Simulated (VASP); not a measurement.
Here is a VASP 6.6.1 calculation.

Contents of POSCAR:

```
ZrPbO3
1.0
    4.1595502735      0.0000000000      0.0000000000
    0.0000000000      4.1595502735      0.0000000000
    0.0000000000      0.0000000000      8.3191005470
Zr Pb O
2 2 6
Direct
   -0.0012515905      0.0000000000      0.0000000000
    0.0012515905      0.0000000000      0.5000000000
    0.5000000000      0.5000000000      0.2500000000
    0.5000000000      0.5000000000      0.7500000000
    0.5144246363      0.0000000000      0.0000000000
    0.4855753637      0.0000000000      0.5000000000
    0.0000000000      0.0000000000      0.2500000000
    0.0000000000      0.0000000000      0.7500000000
   -0.0032730281      0.5000000000      0.0000000000
    0.0032730281      0.5000000000      0.5000000000
```

INCAR.step1

```
SYSTEM = ZrPbO3
PREC = Accurate ; ENCUT = 520
ISMEAR = 0 ; SIGMA = 0.05
LREAL = .False. ; LASPH = .True.
NELM = 60 ; NBANDS = 55
GGA = PE ; ALGO = Normal
EDIFF = 1E-4 ; LWAVE = .True.
LCHARG = .False.
```

The input INCAR.step2:

```
SYSTEM = ZrPbO3
PREC = Accurate ; ENCUT = 520
EDIFF = 1E-7 ; ISMEAR = 0
SIGMA = 0.05 ; LREAL = .False.
LASPH = .True. ; NELM = 60
ALGO = Normal ; ISIF = 2
LWAVE = .False. ; LCHARG = .False.
METAGGA = R2SCAN ; LMIXTAU = .True.
NBANDS = 55 ; ISTART = 1
```

The input KPOINTS:

```
Automatic mesh
0
Gamma
  6 6 4
  0 0 0
```

Potentials or basis: VASP PAW PBE potentials, release 64 (Zr_sv, Pb_d, O).

The run is started by

```sh
$ cat potpaw_PBE.64/Zr_sv/POTCAR potpaw_PBE.64/Pb_d/POTCAR potpaw_PBE.64/O/POTCAR > POTCAR
$ cp INCAR.step1 INCAR
$ mpirun -np 1 vasp_std > vasp.out
$ cp INCAR.step2 INCAR
$ mpirun -np 1 vasp_std > vasp.out
```

What does it give for the band gap on the k mesh?

2.83 eV.

Estimate the pressure.

0.6 GPa.

Forces on the atoms (eV/Å):
```
Zr   0.559  0.000  0.000
Zr  -0.559  0.000  0.000
Pb   0.000  0.000  0.000
Pb   0.000  0.000  0.000
O   -1.075  0.000  0.000
O    1.075  0.000  0.000
O    0.000  0.000  0.000
O    0.000  0.000  0.000
O    0.233  0.000  0.000
O   -0.233  0.000  0.000
```

Caveat: the cell differs from its parent crystal (atoms displaced along a vibrational mode); the PAW data sets were made with another functional, which shifts forces and pressure a little; spin-orbit coupling is left out, which moves the levels of the heavy elements. A k mesh can miss the band edges.

Timing: the r2SCAN single point behind this (10 atoms in its input) took 36 min of wall time on one MPI rank of Intel Xeon 8259CL. The host was shared, so the time is rough.
